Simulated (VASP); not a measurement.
# YZn (Pm-3m) in VASP: a series of runs

Runs on YZn. Level: PBEsol. Tasks: single point.

Everything below comes from runs of VASP 6.6.1. Logs are shortened: lines on timing, memory, paths and dates and some standing lists are left out, and cuts for length are marked.

## 1. The cell of the first run

Symmetry: Pm-3m, No. 221, cubic system. The conventional cell has a = 3.437 Å, b = 3.437 Å, c = 3.437 Å, α = 90.00°, β = 90.00°, γ = 90.00°. Y (site symmetry m-3m) has 8 Zn at 2.98 Å and 6 Y at 3.44 Å within 3.9 Å. Zn (site symmetry m-3m) has 8 Y at 2.98 Å and 6 Zn at 3.44 Å within 3.9 Å.

## 2. Single point, PBEsol

The input, INCAR:

```
PREC = Accurate ; ENCUT = 520
EDIFF = 1E-7 ; ISMEAR = -1
SIGMA = 0.05 ; LREAL = False
LASPH = True ; NELM = 100
ALGO = Normal ; ISIF = 2
LWAVE = False ; LCHARG = False
GGA = PS ; NBANDS = 18
```

The input, KPOINTS:

```
regular mesh
0
Gamma
  7 7 7
```

The input, POSCAR:

```
YZn
1.0
    3.4371422092      0.0000000000      0.0000000000
    0.0000000000      3.4371422092      0.0000000000
    0.0000000000      0.0000000000      3.4371422092
Y Zn
1 1
Direct
    0.0000000000      0.0000000000      0.0000000000
    0.5000000000      0.5000000000      0.5000000000
```

Potentials or basis: VASP PAW PBE potentials, release 64 (Y_sv, Zn).

Command:

```
> cat potpaw_PBE.64/Y_sv/POTCAR potpaw_PBE.64/Zn/POTCAR > POTCAR
> mpirun -np 1 vasp_std > vasp.out
```

OUTCAR:

```text
PREC = Accurate
   ENCUT = 520
   EDIFF = 1E-7
   ISMEAR = -1
   LREAL = False
   LASPH = True
   NELM = 100
   ISIF = 2
   GGA = PS

 ion  position               nearest neighbor table
   1  0.000  0.000  0.000-   2 2.98   2 2.98   2 2.98   2 2.98   2 2.98   2 2.98   2 2.98   2 2.98

   2  0.500  0.500  0.500-   1 2.98   1 2.98   1 2.98   1 2.98   1 2.98   1 2.98   1 2.98   1 2.98

  LATTYP: Found a simple cubic cell.
 ALAT       =     3.4371422092

  Lattice vectors:

 A1 = (   3.4371422092,   0.0000000000,   0.0000000000)
 A2 = (   0.0000000000,   3.4371422092,   0.0000000000)
 A3 = (   0.0000000000,   0.0000000000,   3.4371422092)

Analysis of symmetry for initial positions (statically):
=====================================================================
 Subroutine PRICEL returns:
 Original cell was already a primitive cell.

 Routine SETGRP: Setting up the symmetry group for a
 simple cubic supercell.

 Subroutine GETGRP returns: Found 48 space group operations
 (whereof 48 operations were pure point group operations)
 out of a pool of 48 trial point group operations.

The static configuration has the point symmetry O_h .

Analysis of symmetry for dynamics (positions and initial velocities):
=====================================================================
 Subroutine PRICEL returns:
 Original cell was already a primitive cell.

 Routine SETGRP: Setting up the symmetry group for a
 simple cubic supercell.

 Subroutine GETGRP returns: Found 48 space group operations
 (whereof 48 operations were pure point group operations)
 out of a pool of 48 trial point group operations.

The dynamic configuration has the point symmetry O_h .

 Subroutine INISYM returns: Found 48 space group operations
 (whereof 48 operations are pure point group operations),
 and found     1 'primitive' translations

----------------------------------------------------------------------------------------

                                     Primitive cell

  volume of cell :      40.6062

  direct lattice vectors                    reciprocal lattice vectors
     3.437142209  0.000000000  0.000000000     0.290939373  0.000000000  0.000000000
     0.000000000  3.437142209  0.000000000     0.000000000  0.290939373  0.000000000
     0.000000000  0.000000000  3.437142209     0.000000000  0.000000000  0.290939373

  length of vectors
     3.437142209  3.437142209  3.437142209     0.290939373  0.290939373  0.290939373

  position of ions in fractional coordinates (direct lattice)
     0.000000000  0.000000000  0.000000000
     0.500000000  0.500000000  0.500000000

  ion indices of the primitive-cell ions
   primitive index   ion index
                 1           1
                 2           2

----------------------------------------------------------------------------------------

 KPOINTS: regular mesh

Automatic generation of k-mesh.
 Grid dimensions read from file:
 generate k-points for:    7    7    7

 Generating k-lattice:

  Cartesian coordinates                     Fractional coordinates (reciprocal lattice)
     0.041562768  0.000000000  0.000000000     0.142857143  0.000000000  0.000000000
     0.000000000  0.041562768  0.000000000     0.000000000  0.142857143  0.000000000
     0.000000000  0.000000000  0.041562768     0.000000000  0.000000000  0.142857143

  Length of vectors
     0.041562768  0.041562768  0.041562768

  Shift w.r.t. Gamma in fractional coordinates (k-lattice)
     0.000000000  0.000000000  0.000000000

 Subroutine IBZKPT returns following result:
 ===========================================

 Found     20 irreducible k-points:

 Following reciprocal coordinates:
            Coordinates               Weight
  0.000000  0.000000  0.000000      1.000000
  0.142857  0.000000  0.000000      6.000000
  0.285714  0.000000  0.000000      6.000000
  0.428571  0.000000  0.000000      6.000000
  0.142857  0.142857  0.000000     12.000000
  0.285714  0.142857  0.000000     24.000000
[... 12 lines left out ...]
  0.428571  0.428571  0.285714     24.000000
  0.428571  0.428571  0.428571      8.000000
   k-points           NKPTS =     20   k-points in BZ     NKDIM =     20   number of bands    NBANDS=     18
   number of dos      NEDOS =    301   number of ions     NIONS =      2
   total plane-waves  NPLWV =  21952
   dimension x,y,z NGX =    28 NGY =   28 NGZ =   28
   dimension x,y,z NGXF=    56 NGYF=   56 NGZF=   56
   ions per type =               1   1
   NGX,Y,Z   is equivalent  to a cutoff of  13.54, 13.54, 13.54 a.u.
   NGXF,Y,Z  is equivalent  to a cutoff of  27.09, 27.09, 27.09 a.u.
 SYSTEM =  unknown system
   PREC   = accura    normal or accurate (medium, high low for compatibility)
   ISTART =      0    job   : 0-new  1-cont  2-samecut
   ICHARG =      2    charge: 1-file 2-atom 10-const
   ISPIN  =      1    spin polarized calculation?
   LNONCOLLINEAR =      F non collinear calculations
   LSORBIT =      F    spin-orbit coupling
   LASPH  =      T    aspherical Exc in radial PAW
   ENCUT  =  520.0 eV  38.22 Ry    6.18 a.u.   6.39  6.39  6.39*2*pi/ulx,y,z
   NELM   =    100;   NELMIN=  2; NELMDL= -5     # of ELM steps
   EDIFF  = 0.1E-06   stopping-criterion for ELM
   LREAL  =      F    real-space projection
   EDIFFG = 0.1E-05   stopping-criterion for IOM
   NSW    =      0    number of steps for IOM
   IBRION =     -1    ionic relax: 0-MD 1-quasi-New 2-CG
   NFREE  =      0    steps in history (QN), initial steepest desc. (CG)
   ISIF   =      2    stress and relaxation
   ISYM   =      2    0-nonsym 1-usesym 2-fastsym
   POTIM  = 0.5000    time-step for ionic-motion
   TEBEG  =    0.0;   TEEND  =   0.0 temperature during run
   PSTRESS=    0.0 pullay stress
   NELECT =      23.0000    total number of electrons
   NUPDOWN=      -1.0000    fix difference up-down
   EMIN   =  10.00;   EMAX   =-10.00  energy-range for DOS
   EFERMI =   0.00;   METHOD = LEGACY
   ISMEAR =    -1;   SIGMA  =   0.05  broadening in eV -4-tet -1-fermi 0-gaus
   EFERMI_NEDOS =   21; number of points for ismear=-14 and -15
   IALGO  =     38    algorithm
   IMIX   =      4    mixing-type and parameters
     AMIX     =   0.40;   BMIX     =  1.00
     AMIX_MAG =   1.60;   BMIX_MAG =  1.00
  volume/ion in A,a.u.               =      20.30       137.01
  Fermi-wavevector in a.u.,A,eV,Ry     =   1.354524  2.559679 24.963078  1.834734
  Thomas-Fermi vector in A             =   2.481688
   LORBIT       =      0    0 simple, 1 ext, 2 COOP (PROOUT), +10 PAW based schemes
   GGA     = PS    functional components
   LHFCALC =     F    Hartree Fock is set to
   AEXX    =    0.0000 exact exchange contribution
   IVDW    =     0    specifies the selected vdW correction
   LEPSILON=     F    determine dielectric tensor
   LRPA    =     F    only Hartree local field effects (RPA)
 non-spin polarized calculation
  energy-cutoff  :      520.00
  volume of cell :       40.61
 maximum number of plane-waves:      1105
 NGX is ok and might be reduce to    28
   NGX = 13   NGY = 13   NGZ = 13

 number of electron      22.9999992 magnetization

 Free energy of the ion-electron system (eV)
  ---------------------------------------------------
  ext. energy  EPLUGINS =         0.00000000
  ---------------------------------------------------
  free energy    TOTEN  =        -9.09766217 eV

  energy without entropy =       -9.07926923  energy(sigma->0) =       -9.08846570

 E-fermi :   3.6454     XC(G=0): -11.0138

 val. band max:        3.6329422207   @ k =   0.1429   0.0000   0.0000
 cond. band min:       3.6554967572   @ k =   0.4286   0.4286   0.0000
 fundamental gap:      0.0225545365
 Fermi energy:         3.6454307284

 k-point     1 :       0.0000    0.0000    0.0000
  band No.  band energies     occupation
      1     -38.6267      2.00000
      2     -18.4759      2.00000
      3     -18.4759      2.00000
      4     -18.4759      2.00000
      5      -3.7721      2.00000
      6      -3.6048      2.00000
[... 10 lines left out ...]
     17       8.8476      0.00000
     18       8.8476      0.00000

 k-point     2 :       0.1429    0.0000    0.0000
  band No.  band energies     occupation
      1     -38.6191      2.00000
      2     -18.5773      2.00000
      3     -18.4676      2.00000
      4     -18.4676      2.00000
      5      -3.5871      2.00000
      6      -3.5603      2.00000
[... 10 lines left out ...]
     17      10.4466      0.00000
     18      10.4466      0.00000

 k-point     3 :       0.2857    0.0000    0.0000
  band No.  band energies     occupation
      1     -38.6021      2.00000
      2     -18.7972      2.00000
      3     -18.4488      2.00000
      4     -18.4488      2.00000
      5      -3.5473      2.00000
      6      -3.4552      2.00000
[... 10 lines left out ...]
     17      12.3017      0.00000
     18      12.3017      0.00000

 k-point     4 :       0.4286    0.0000    0.0000
  band No.  band energies     occupation
      1     -38.5884      2.00000
      2     -18.9664      2.00000
      3     -18.4336      2.00000
      4     -18.4336      2.00000
      5      -3.5152      2.00000
      6      -3.3763      2.00000
[... 10 lines left out ...]
     17      11.9404      0.00000
     18      14.2818      0.00000

 k-point     5 :       0.1429    0.1429    0.0000
  band No.  band energies     occupation
      1     -38.6117      2.00000
      2     -18.5754      2.00000
      3     -18.5590      2.00000
      4     -18.4591      2.00000
      5      -3.5606      2.00000
      6      -3.5200      2.00000
[... 10 lines left out ...]
     17       9.9478      0.00000
     18      11.3957      0.00000

 k-point     6 :       0.2857    0.1429    0.0000
  band No.  band energies     occupation
      1     -38.5948      2.00000
      2     -18.7839      2.00000
      3     -18.5440      2.00000
      4     -18.4400      2.00000
      5      -3.5254      2.00000
      6      -3.4291      2.00000
[... 10 lines left out ...]
     17      11.0427      0.00000
     18      12.8945      0.00000

 k-point     7 :       0.4286    0.1429    0.0000
  band No.  band energies     occupation
      1     -38.5813      2.00000
      2     -18.9502      2.00000
      3     -18.5260      2.00000
      4     -18.4246      2.00000
      5      -3.5005      2.00000
      6      -3.4228      2.00000
[... 10 lines left out ...]
     17      12.2336      0.00000
     18      12.7218      0.00000

 k-point     8 :       0.2857    0.2857    0.0000
  band No.  band energies     occupation
      1     -38.5784      2.00000
      2     -18.7647      2.00000
      3     -18.7405      2.00000
      4     -18.4201      2.00000
      5      -3.5134      2.00000
      6      -3.4780      2.00000
[... 10 lines left out ...]
     17      10.3534      0.00000
     18      13.3855      0.00000
[... 145 lines left out ...]
     17      10.1806      0.00000
     18      12.5646      0.00000

 k-point    16 :       0.4286    0.4286    0.1429
  band No.  band energies     occupation
      1     -38.5450      2.00000
      2     -18.8736      2.00000
      3     -18.8695      2.00000
      4     -18.4766      2.00000
      5      -3.5586      2.00000
      6      -3.4635      2.00000
[... 10 lines left out ...]
     17      10.0329      0.00000
     18      12.0811      0.00000

 k-point    17 :       0.2857    0.2857    0.2857
  band No.  band energies     occupation
      1     -38.5550      2.00000
      2     -18.7292      2.00000
      3     -18.7054      2.00000
      4     -18.7054      2.00000
      5      -3.4770      2.00000
      6      -3.4201      2.00000
[... 10 lines left out ...]
     17      11.8699      0.00000
     18      11.8699      0.00000

 k-point    18 :       0.4286    0.2857    0.2857
  band No.  band energies     occupation
      1     -38.5420      2.00000
      2     -18.8691      2.00000
      3     -18.6968      2.00000
      4     -18.6858      2.00000
      5      -3.5094      2.00000
      6      -3.4342      2.00000
[... 10 lines left out ...]
     17      10.7189      0.00000
     18      13.3860      0.00000

 k-point    19 :       0.4286    0.4286    0.2857
  band No.  band energies     occupation
      1     -38.5292      2.00000
      2     -18.8456      2.00000
      3     -18.8425      2.00000
      4     -18.6710      2.00000
      5      -3.5033      2.00000
      6      -3.4452      2.00000
[... 10 lines left out ...]
     17      10.6378      0.00000
     18      12.4053      0.00000

 k-point    20 :       0.4286    0.4286    0.4286
  band No.  band energies     occupation
      1     -38.5164      2.00000
      2     -18.8240      2.00000
      3     -18.8207      2.00000
      4     -18.8207      2.00000
      5      -3.4644      2.00000
      6      -3.4396      2.00000
[... 10 lines left out ...]
     17      11.3017      0.00000
     18      11.3017      0.00000

------------------------ aborting loop because EDIFF is reached ----------------------------------------

  FORCE on cell =-STRESS in cart. coord.  units (eV):
  Direction    XX          YY          ZZ          XY          YZ          ZX
  --------------------------------------------------------------------------------------
  -------------------------------------------------------------------------------------
  Total        1.3696792      1.3696792      1.3696792     -0.0000000     -0.0000000      0.0000000
  in kB       54.0426891     54.0426891     54.0426891     -0.0000000     -0.0000000      0.0000000
  external PRESSURE =      54.0426891 kB  Pullay stress =       0.0000000 kB

 VOLUME and BASIS-vectors are now :
 -----------------------------------------------------------------------------
  energy-cutoff  :      520.00
  volume of cell :       40.61
      direct lattice vectors                 reciprocal lattice vectors
     3.437142209  0.000000000  0.000000000     0.290939373  0.000000000  0.000000000
     0.000000000  3.437142209  0.000000000     0.000000000  0.290939373  0.000000000
     0.000000000  0.000000000  3.437142209     0.000000000  0.000000000  0.290939373

 POSITION                                       TOTAL-FORCE (eV/Angst)
 -----------------------------------------------------------------------------------
      0.00000      0.00000      0.00000         0.000000      0.000000      0.000000
      1.71857      1.71857      1.71857         0.000000      0.000000      0.000000
 -----------------------------------------------------------------------------------
    total drift:                                0.000000      0.000000      0.000000

  FREE ENERGIE OF THE ION-ELECTRON SYSTEM (eV)
  ---------------------------------------------------
  free  energy   TOTEN  =        -9.0976621728 eV

  energy  without entropy=       -9.0792692331  energy(sigma->0) =       -9.08846570
```

Wall time 9.8 s (1 thread of Intel Xeon 6975P-C (Granite Rapids), shared host); peak memory 0.17 GiB.

Results:

```
Free energy            : -9.0977 eV
Pressure               : 5.4 GPa
Band gap on the k mesh : zero (an odd number of electrons rules out a gap without spin polarisation)
```

Caveat: the cell stands under pressure; the PAW data sets were made with another functional, which shifts forces and pressure a little.

## 3. Single point, PBEsol

This run uses another cell than the first one, of 20.87 Å³/atom.

The input, INCAR:

```
ALGO = Normal
EDIFF = 1E-6
ENCUT = 520
GGA = PS
ISIF = 2
ISMEAR = -1
LASPH = True
LCHARG = False
LREAL = False
LWAVE = False
NBANDS = 18
NELM = 80
PREC = Accurate
SIGMA = 0.05
```

The input, KPOINTS:

```
k-points
0
Gamma
  7 7 7
```

The input, POSCAR:

```
YZn
1.0
    3.4686773855      0.0000000000      0.0000000000
    0.0000000000      3.4686773855      0.0000000000
    0.0000000000      0.0000000000      3.4686773855
Y Zn
1 1
Direct
    0.0000000000      0.0000000000      0.0000000000
    0.5000000000      0.5000000000      0.5000000000
```

Potentials or basis: VASP PAW PBE potentials, release 64 (Y_sv, Zn).

Command:

```
> cat potpaw_PBE.64/Y_sv/POTCAR potpaw_PBE.64/Zn/POTCAR > POTCAR
> mpirun -np 1 vasp_std > vasp.out
```

It took 8.6 s on 1 thread of Intel Xeon 6975P-C (Granite Rapids), shared host; peak memory 0.17 GiB.

The run converged. Its results:

```
Free energy            : -9.1278 eV
Pressure               : 3.2 GPa
Band gap on the k mesh : zero (an odd number of electrons rules out a gap without spin polarisation)
```

Levels at points of the mesh, in eV from the Fermi level:
| k point | band 8 | band 9 | band 10 | band 11 | band 12 | band 13 | band 14 | band 15 |
| --- | --- | --- | --- | --- | --- | --- | --- | --- |
| (0.00, 0.00, 0.00) | -6.94 | -6.94 | -6.94 | -0.07 | -0.07 | 4.69 | 4.69 | 4.69 |

Caveat: the cell stands under pressure; the PAW data sets were made with another functional, which shifts forces and pressure a little.

The gap in the log of VASP goes by the Fermi energy; the results here count the filled bands.